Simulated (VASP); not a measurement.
**Moments of BaFe2S3 at several levels of theory**

Aim: the magnetic moments of BaFe2S3 at several levels of theory. The starting structure is a measured crystal structure from the Crystallography Open Database. The reference starts from antiferromagnetic moments, in one pattern that fits into this cell.

Main program and level: VASP 6.6.1; Kohn-Sham DFT with plane waves and PAW; PBEsol, LDA, PBE and r2SCAN.

## Step 1: Starting point

It takes space group Cmcm (No. 63, orthorhombic). The conventional cell has a = 8.784 Å, b = 11.219 Å, c = 5.286 Å, α = 90.00°, β = 90.00°, γ = 90.00°. Nearest to Ba lie 10 S at 3.29 to 3.92 Å and 4 Fe at 3.92 Å. Nearest to Fe lie 4 S at 2.27 to 2.29 Å. Nearest to S lie 4 Fe at 2.29 Å and 2 Ba at 3.46 Å. Nearest to S lie 2 Fe at 2.27 Å and 4 Ba at 3.29 to 3.92 Å. Farther neighbours and most contacts between anions are not listed.

Structure file:

```xyz
12
Lattice="4.3918 -5.6095 0.0000 4.3918 5.6095 0.0000 0.0000 0.0000 5.2860" Properties=species:S:1:pos:R:3 pbc="T T T"
Ba    4.3918   -2.0856    3.9645
Ba    4.3918    2.0856    1.3215
Fe    7.4344    0.0000    2.6430
Fe    1.3491    0.0000    0.0000
Fe    1.3491    0.0000    2.6430
Fe    7.4344    0.0000    0.0000
S     4.3918    4.3227    3.9645
S     4.3918   -4.3227    1.3215
S     2.5701   -1.3822    1.3215
S     6.2134    1.3822    3.9645
S     2.5701    1.3822    3.9645
S     6.2134   -1.3822    1.3215
```

## Step 2: Run with PBEsol

PBEsol restores the gradient expansion of exchange and is tuned for the cells of solids.

Input file INCAR:

```
SYSTEM = BaFe2S3
PREC = Accurate
ENCUT = 400
EDIFF = 1E-06
NELM = 150
ISMEAR = 1
SIGMA = 0.15
LREAL = .FALSE.
ALGO = Normal
GGA = PS
NBANDS = 62
ISPIN = 2
MAGMOM = 0 0 3 -3 3 -3 0 0 0 0 0 0
LMAXMIX = 4
LORBIT = 11
LWAVE = .FALSE.
LCHARG = .FALSE.
KPAR = 8
```

Input file POSCAR:

```
BaFe2S3
1.0
    4.3917500000     -5.6095000000      0.0000000000
    4.3917500000      5.6095000000      0.0000000000
    0.0000000000      0.0000000000      5.2860000000
Ba Fe S
2 4 6
Direct
    0.6859000000      0.3141000000      0.7500000000
    0.3141000000      0.6859000000      0.2500000000
    0.8464000000      0.8464000000      0.5000000000
    0.1536000000      0.1536000000      0.0000000000
    0.1536000000      0.1536000000      0.5000000000
    0.8464000000      0.8464000000      0.0000000000
    0.1147000000      0.8853000000      0.7500000000
    0.8853000000      0.1147000000      0.2500000000
    0.4158000000      0.1694000000      0.2500000000
    0.5842000000      0.8306000000      0.7500000000
    0.1694000000      0.4158000000      0.7500000000
    0.8306000000      0.5842000000      0.2500000000
```

Input file KPOINTS:

```
Automatic mesh
0
Gamma
4 4 6
0 0 0
```

Potentials, in the order of the species: Ba_sv, Fe and S (PBE family, release 64).

Command:

```console
$ mpirun -np 8 vasp_std
```

The program printed:

```text
[banner, memory and clock lines left out]
running    8 mpi-ranks, on    1 nodes
 distrk:  each k-point on    1 cores,    8 groups
 distr:  one band on    1 cores,    1 groups

 POSCAR found type information on POSCAR BaFeS
 POSCAR found :  3 types and      12 ions
|                                                                             |
|           W    W    AA    RRRRR   N    N  II  N    N   GGGG   !!!           |
|           W    W   A  A   R    R  NN   N  II  NN   N  G    G  !!!           |
|           W    W  A    A  R    R  N N  N  II  N N  N  G       !!!           |
|           W WW W  AAAAAA  RRRRR   N  N N  II  N  N N  G  GGG   !            |
|           WW  WW  A    A  R   R   N   NN  II  N   NN  G    G                |
|           W    W  A    A  R    R  N    N  II  N    N   GGGG   !!!           |
|                                                                             |
|     For optimal performance we recommend to set                             |
|       NCORE = 2 up to number-of-cores-per-socket                            |
|     NCORE specifies how many cores store one orbital (NPAR=cpu/NCORE).      |
|     This setting can greatly improve the performance of VASP for DFT.       |
|     The default, NCORE=1 might be grossly inefficient on modern             |
|     multi-core architectures or massively parallel machines. Do your        |
|     Unfortunately you need to use the default for GW and RPA                |
|     calculations (for HF NCORE is supported but not extensively tested      |
|     yet).                                                                   |
|                                                                             |

|                                                                             |
|               ----> ADVICE to this user running VASP <----                  |
|                                                                             |
|     You enforced a specific xc type in the INCAR file but a different       |
|     [... a line on the potential file left out ...]
|     I HOPE YOU KNOW WHAT YOU ARE DOING!                                     |
|                                                                             |

 LDA part: xc-table for (Slater+PW92), standard interpolation
 POSCAR, INCAR and KPOINTS ok, starting setup
 FFT: planning ... GRIDC
 FFT: planning ... GRID_SOFT
 FFT: planning ... GRID
 WAVECAR not read
 entering main loop
       N       E                     dE             d eps       ncg     rms          rms(c)
DAV:   1     0.748542345559E+03    0.74854E+03   -0.29930E+04  6944   0.110E+03
DAV:   2     0.256862298087E+02   -0.72286E+03   -0.68659E+03  7060   0.313E+02
DAV:   3    -0.802671662339E+02   -0.10595E+03   -0.10149E+03  9952   0.132E+02
DAV:   4    -0.866226290615E+02   -0.63555E+01   -0.62842E+01 10088   0.348E+01
DAV:   5    -0.869342216849E+02   -0.31159E+00   -0.31101E+00 11720   0.670E+00    0.311E+01
DAV:   6    -0.103418125625E+03   -0.16484E+02   -0.16630E+02 10576   0.114E+02    0.658E+01
DAV:   7    -0.770292978349E+02    0.26389E+02   -0.78751E+01  9794   0.105E+02    0.135E+01
DAV:   8    -0.788545201658E+02   -0.18252E+01   -0.19147E+01  9576   0.149E+01    0.806E+00
DAV:   9    -0.784864975418E+02    0.36802E+00   -0.11860E+00 10752   0.100E+01    0.311E+00
DAV:  10    -0.784713309036E+02    0.15167E-01   -0.30183E-01 10696   0.269E+00    0.202E+00
DAV:  11    -0.784687655540E+02    0.25653E-02   -0.28765E-02 10472   0.766E-01    0.109E+00
DAV:  12    -0.784686316152E+02    0.13394E-03   -0.52169E-03 10240   0.575E-01    0.500E-01
DAV:  13    -0.784687557698E+02   -0.12415E-03   -0.17837E-03  9160   0.368E-01    0.249E-01
DAV:  14    -0.784688105926E+02   -0.54823E-04   -0.24958E-04 10416   0.112E-01    0.824E-02
DAV:  15    -0.784688148068E+02   -0.42142E-05   -0.11032E-04  9120   0.449E-02    0.315E-02
DAV:  16    -0.784688131923E+02    0.16145E-05   -0.17064E-05 10464   0.275E-02    0.186E-02
DAV:  17    -0.784688134157E+02   -0.22341E-06   -0.35609E-06  7096   0.111E-02
   1 F= -.78468813E+02 E0= -.78477089E+02  d E =0.248269E-01  mag=    -0.0000
```

The job ended after 2.3 min (8 MPI ranks of Intel Xeon Platinum 8488C (Sapphire Rapids), shared host; peak memory 5.1 GiB; 18 min of CPU time).

Lines that name or quote the potential files are left out of all logs, and their timing lines are given in words.

Parts of OUTCAR (step 2):

```text
ion  position               nearest neighbor table
   1  0.686  0.314  0.750-   9 3.29  12 3.29   9 3.29  12 3.29  11 3.35  10 3.35   8 3.46   8 3.46
                             3 3.92   6 3.92   4 3.92   5 3.92
   2  0.314  0.686  0.250-  10 3.29  11 3.29  10 3.29  11 3.29   9 3.35  12 3.35   7 3.46   7 3.46
                             3 3.92   6 3.92   4 3.92   5 3.92
   3  0.846  0.846  0.500-  10 2.27  12 2.27   7 2.29   8 2.29   6 2.64   6 2.64   5 2.70   1 3.92
                             2 3.92
   4  0.154  0.154  0.000-   9 2.27  11 2.27   7 2.29   8 2.29   5 2.64   5 2.64   6 2.70   2 3.92
                             1 3.92
   5  0.154  0.154  0.500-   9 2.27  11 2.27   7 2.29   8 2.29   4 2.64   4 2.64   3 2.70   2 3.92
                             1 3.92
   6  0.846  0.846  0.000-  10 2.27  12 2.27   7 2.29   8 2.29   3 2.64   3 2.64   4 2.70   1 3.92
                             2 3.92
   7  0.115  0.885  0.750-   3 2.29   4 2.29   5 2.29   6 2.29   2 3.46   2 3.46
   8  0.885  0.115  0.250-   3 2.29   4 2.29   5 2.29   6 2.29   1 3.46   1 3.46
   9  0.416  0.169  0.250-   4 2.27   5 2.27   1 3.29   1 3.29   2 3.35
  10  0.584  0.831  0.750-   3 2.27   6 2.27   2 3.29   2 3.29   1 3.35
  11  0.169  0.416  0.750-   4 2.27   5 2.27   2 3.29   2 3.29   1 3.35
  12  0.831  0.584  0.250-   3 2.27   6 2.27   1 3.29   1 3.29   2 3.35

  LATTYP: Found a base centered orthorhombic cell.
 ALAT       =     8.7835000000
 B/A-ratio  =     1.2772812660
 C/A-ratio  =     0.6018102123

 Subroutine GETGRP returns: Found  8 space group operations
 (whereof  4 operations were pure point group operations)

The static configuration has the point symmetry C_2h.
 The point group associated with its full space group is D_2h.

 Found     28 irreducible k-points:

   k-points           NKPTS =     28   k-points in BZ     NKDIM =     28   number of bands    NBANDS=     62

   dimension x,y,z NGX =    48 NGY =   48 NGZ =   36
   dimension x,y,z NGXF=    96 NGYF=   96 NGZF=   72

   ENCUT  =  400.0 eV  29.40 Ry    5.42 a.u.  11.62 11.62  8.62*2*pi/ulx,y,z

   NELECT =      88.0000    total number of electrons

 k-points in reciprocal lattice and weights: Automatic mesh
   0.00000000  0.00000000  0.00000000       0.010
   0.25000000 -0.00000000  0.00000000       0.042
   0.50000000 -0.00000000  0.00000000       0.021
   0.25000000  0.25000000  0.00000000       0.021
   0.50000000  0.25000000  0.00000000       0.042
  -0.25000000  0.25000000  0.00000000       0.021
   0.50000000  0.50000000  0.00000000       0.010
   0.00000000  0.00000000  0.16666667       0.021
   0.25000000 -0.00000000  0.16666667       0.083
[...]
-0.25000000  0.25000000  0.50000000       0.021
   0.50000000  0.50000000  0.50000000       0.010

 average (electrostatic) potential at core
       1 -35.8790       2 -35.8790       3 -45.2186       4 -45.2186       5 -45.2186
       6 -45.2186       7 -88.3587       8 -88.3587       9 -87.3841      10 -87.3841
      11 -87.3841      12 -87.3841

 E-fermi :   4.4130

 spin component 1
 k-point     1 :       0.0000    0.0000    0.0000
  band No.  band energies     occupation
    ...
     41       3.2107      1.00000
     42       3.2474      1.00000
     43       3.7985      1.00000
     44       4.2424      1.03413
     45       4.3247      0.91500
     46       4.5914     -0.03525
     47       4.8419     -0.00020
     48       5.0043     -0.00000
     49       5.0183     -0.00000
     50       5.0643     -0.00000
    ...

 k-point     2 :       0.2500   -0.0000    0.0000
  band No.  band energies     occupation
    ...
     40       3.0457      1.00000
     41       3.2042      1.00000
     42       3.2509      1.00000
     43       3.7851      1.00000
     44       4.2684      1.02093
     45       4.4398      0.35127
     46       4.6182     -0.03287
     47       4.7983     -0.00085
     48       4.8602     -0.00010
     49       4.9341     -0.00001
    ...

 k-point     3 :       0.5000   -0.0000    0.0000
  band No.  band energies     occupation
    ...
     40       2.9580      1.00000
     41       3.2001      1.00000
     42       3.2058      1.00000
     43       3.7725      1.00000
     44       4.2919      0.99197
     45       4.5306      0.01422
     46       4.6231     -0.03174
     47       4.7617     -0.00244
     48       4.7926     -0.00101
     49       4.9344     -0.00001
    ...

 k-point     4 :       0.2500    0.2500    0.0000
  band No.  band energies     occupation
    ...
     40       3.0023      1.00000
     41       3.1222      1.00000
     42       3.3064      1.00000
     43       3.7716      1.00000
     44       4.2997      0.97781
     45       4.5326      0.01065
     46       4.6702     -0.01792
     47       4.6958     -0.01137
     48       4.8279     -0.00033
     49       4.9412     -0.00000
    ...

 k-point     5 :       0.5000    0.2500    0.0000
  band No.  band energies     occupation
    ...
     40       2.9837      1.00000
     41       3.0958      1.00000
     42       3.2874      1.00000
     43       3.7799      1.00000
     44       4.2875      0.99877
     45       4.5441     -0.00662
     46       4.5844     -0.03431
     47       4.6641     -0.01968
     48       4.8286     -0.00032
     49       4.9484     -0.00000
    ...

 k-point     6 :      -0.2500    0.2500    0.0000
  band No.  band energies     occupation
    ...
     40       3.0881      1.00000
     41       3.0999      1.00000
     42       3.2801      1.00000
     43       3.7913      1.00000
     44       4.2758      1.01384
     45       4.4610      0.24393
     46       4.5781     -0.03268
     47       4.7027     -0.00993
     48       4.8811     -0.00005
     49       4.8851     -0.00004
    ...

  Total       -9.9643033     -9.1474719    -10.8932102      0.0000000     -0.0000000      0.0000000
  in kB      -61.2969129    -56.2720514    -67.0112236      0.0000000     -0.0000000      0.0000000
  external PRESSURE =     -61.5267293 kB  Pullay stress =       0.0000000 kB

  energy-cutoff  :      400.00
  volume of cell :      260.45
      direct lattice vectors                 reciprocal lattice vectors
     4.391750000 -5.609500000  0.000000000     0.113849832 -0.089134504  0.000000000
     4.391750000  5.609500000  0.000000000     0.113849832  0.089134504  0.000000000
     0.000000000  0.000000000  5.286000000     0.000000000  0.000000000  0.189178963

 POSITION                                       TOTAL-FORCE (eV/Angst)
 -----------------------------------------------------------------------------------
      4.39175     -2.08561      3.96450         0.000000     -0.097528     -0.000000
      4.39175      2.08561      1.32150         0.000000      0.097528      0.000000
      7.43435      0.00000      2.64300         0.234960      0.000000     -0.000000
      1.34915      0.00000      0.00000        -0.234960      0.000000      0.000000
      1.34915      0.00000      2.64300        -0.234960      0.000000      0.000000
      7.43435      0.00000      0.00000         0.234960      0.000000     -0.000000
      4.39175      4.32268      3.96450         0.000000      1.334746      0.000000
      4.39175     -4.32268      1.32150         0.000000     -1.334746     -0.000000
      2.57005     -1.38218      1.32150        -0.618300      0.560338     -0.000000
      6.21345      1.38218      3.96450         0.618300     -0.560338      0.000000
      2.57005      1.38218      3.96450        -0.618300     -0.560338      0.000000
      6.21345     -1.38218      1.32150         0.618300      0.560338     -0.000000
 -----------------------------------------------------------------------------------
    total drift:                                0.000000      0.000000     -0.000000

  FREE ENERGIE OF THE ION-ELECTRON SYSTEM (eV)
  ---------------------------------------------------
  free  energy   TOTEN  =       -78.4688134157 eV

  energy  without entropy=      -78.4936403121  energy(sigma->0) =      -78.47708905

 total charge
# of ion       s       p       d       tot
------------------------------------------
    1        1.991   5.593   0.234   7.817
    2        1.991   5.593   0.234   7.817
    3        0.399   0.505   6.301   7.205
    4        0.399   0.505   6.301   7.205
    5        0.399   0.505   6.301   7.205
    6        0.399   0.505   6.301   7.205
    7        1.331   2.315   0.000   3.646
    8        1.331   2.315   0.000   3.646
    9        1.326   2.360   0.000   3.687
   10        1.326   2.360   0.000   3.687
   11        1.326   2.360   0.000   3.687
   12        1.326   2.360   0.000   3.687
--------------------------------------------------
tot         13.547  27.276  25.671  66.493

 magnetization (x)
# of ion       s       p       d       tot
------------------------------------------
    1        0.000   0.000   0.000   0.000
    2        0.000   0.000   0.000   0.000
    3        0.012   0.035   2.289   2.336
    4       -0.012  -0.035  -2.289  -2.336
    5        0.012   0.035   2.289   2.336
    6       -0.012  -0.035  -2.289  -2.336
    7        0.000   0.000   0.000   0.000
    8        0.000   0.000   0.000   0.000
    9        0.000   0.000   0.000   0.000
   10        0.000   0.000   0.000   0.000
   11        0.000   0.000   0.000   0.000
   12        0.000   0.000   0.000   0.000
--------------------------------------------------
tot          0.000   0.000   0.000   0.000

[... 1 further part left out ...]
```

The run shows no gap at this level; if that holds and bands cross the Fermi level widely, this k-mesh is coarse for it. The PAW data sets were made with PBE, which is usual practice but a small mismatch for other functionals. At this level the cell is under a tension of 6.2 GPa, so at these settings it is away from equilibrium.

PBEsol: the moments inside the Fe spheres have a mean size of 2.34 μB, and the cell carries 0.00 μB, with no gap.

## Step 3: Run with LDA

LDA, the lowest rung, knows the local density alone.

Changes to INCAR since step 2:

```diff
@@ -9,3 +9,3 @@
 ALGO = Normal
-GGA = PS
+GGA = CA
 NBANDS = 62
```

POSCAR is that of step 2.

KPOINTS is that of step 2.

The projector-augmented-wave data sets are Ba_sv, Fe and S (LDA family, release 64).

Command:

```console
$ mpirun -np 8 vasp_std
```

The program printed:

```text
[banner, memory and clock lines left out]
running    8 mpi-ranks, on    1 nodes
[...]
[... a notice as in an earlier step ...]

 LDA part: xc-table for (Slater(with rela. corr.)+CA(PZ))
 , standard interpolation
 POSCAR, INCAR and KPOINTS ok, starting setup
[...]
entering main loop
       N       E                     dE             d eps       ncg     rms          rms(c)
DAV:   1     0.765621773773E+03    0.76562E+03   -0.29703E+04  6944   0.111E+03
DAV:   2     0.278324427118E+02   -0.73779E+03   -0.70214E+03  7010   0.320E+02
DAV:   3    -0.823445050218E+02   -0.11018E+03   -0.10477E+03 10304   0.135E+02
DAV:   4    -0.892001572399E+02   -0.68557E+01   -0.67733E+01 10272   0.369E+01
[...]
DAV:  15    -0.816109569015E+02   -0.25637E-05   -0.37898E-05 10848   0.314E-02    0.193E-02
DAV:  16    -0.816109549628E+02    0.19387E-05   -0.37541E-06  7720   0.148E-02    0.119E-02
DAV:  17    -0.816109550870E+02   -0.12427E-06   -0.20668E-06  5688   0.720E-03
   1 F= -.81610955E+02 E0= -.81613180E+02  d E =0.667448E-02  mag=     0.0000
```

Wall time 2 min (8 MPI ranks); peak memory 4.4 GiB; 16 min of CPU time.

Parts of OUTCAR (step 3):

```text
  Total      -15.8449172    -14.9553307    -17.3145944      0.0000000      0.0000000      0.0000000
  in kB      -97.4723954    -91.9999703   -106.5133360      0.0000000      0.0000000      0.0000000
  external PRESSURE =     -98.6619006 kB  Pullay stress =       0.0000000 kB

 POSITION                                       TOTAL-FORCE (eV/Angst)
 -----------------------------------------------------------------------------------
      4.39175     -2.08561      3.96450        -0.000000     -0.125183      0.000000
      4.39175      2.08561      1.32150        -0.000000      0.125183     -0.000000
      7.43435      0.00000      2.64300         0.340772      0.000000     -0.000000
      1.34915      0.00000      0.00000        -0.340772      0.000000     -0.000000
      1.34915      0.00000      2.64300        -0.340772      0.000000     -0.000000
      7.43435      0.00000      0.00000         0.340772      0.000000      0.000000
      4.39175      4.32268      3.96450        -0.000000      1.885856     -0.000000
      4.39175     -4.32268      1.32150        -0.000000     -1.885856      0.000000
      2.57005     -1.38218      1.32150        -0.874121      0.883944      0.000000
      6.21345      1.38218      3.96450         0.874121     -0.883944     -0.000000
      2.57005      1.38218      3.96450        -0.874121     -0.883944     -0.000000
      6.21345     -1.38218      1.32150         0.874121      0.883944      0.000000
 -----------------------------------------------------------------------------------
    total drift:                                0.000000      0.000000     -0.000000

  FREE ENERGIE OF THE ION-ELECTRON SYSTEM (eV)
  ---------------------------------------------------
  free  energy   TOTEN  =       -81.6109550870 eV

  energy  without entropy=      -81.6176295631  energy(sigma->0) =      -81.61317991

 magnetization (x)
# of ion       s       p       d       tot
------------------------------------------
    1        0.000   0.000   0.000   0.000
    2        0.000   0.000   0.000   0.000
    3        0.008   0.030   2.030   2.069
    4       -0.008  -0.030  -2.030  -2.069
    5        0.008   0.030   2.030   2.069
    6       -0.008  -0.030  -2.030  -2.069
    7        0.000   0.000   0.000   0.000
    8        0.000   0.000   0.000   0.000
    9        0.000   0.000   0.000   0.000
   10        0.000   0.000   0.000   0.000
   11        0.000   0.000   0.000   0.000
   12        0.000   0.000   0.000   0.000
--------------------------------------------------
tot          0.000   0.000   0.000   0.000

[... 2 parts as in an earlier step ...]

[... 1 further part left out ...]
[key lines of the parts left out:]
E-fermi :   4.2057
```

LDA: the moments inside the Fe spheres have a mean size of 2.07 μB, and the cell carries 0.00 μB, with no gap.

[end of part 1 of 2]

[Lines on the potential files, build, host, timing and source positions are cut from VASP's logs without a mark.]

[Logs are printed without paths, hosts, clocks, repeated set-up lines and the standing remarks that a program may print on its own settings, such as how far it seeks lower states.]

[Hosts, paths, dates, database ids (printed as entryN), source tags and the programs' standing remarks are cut or masked in the printed files.]
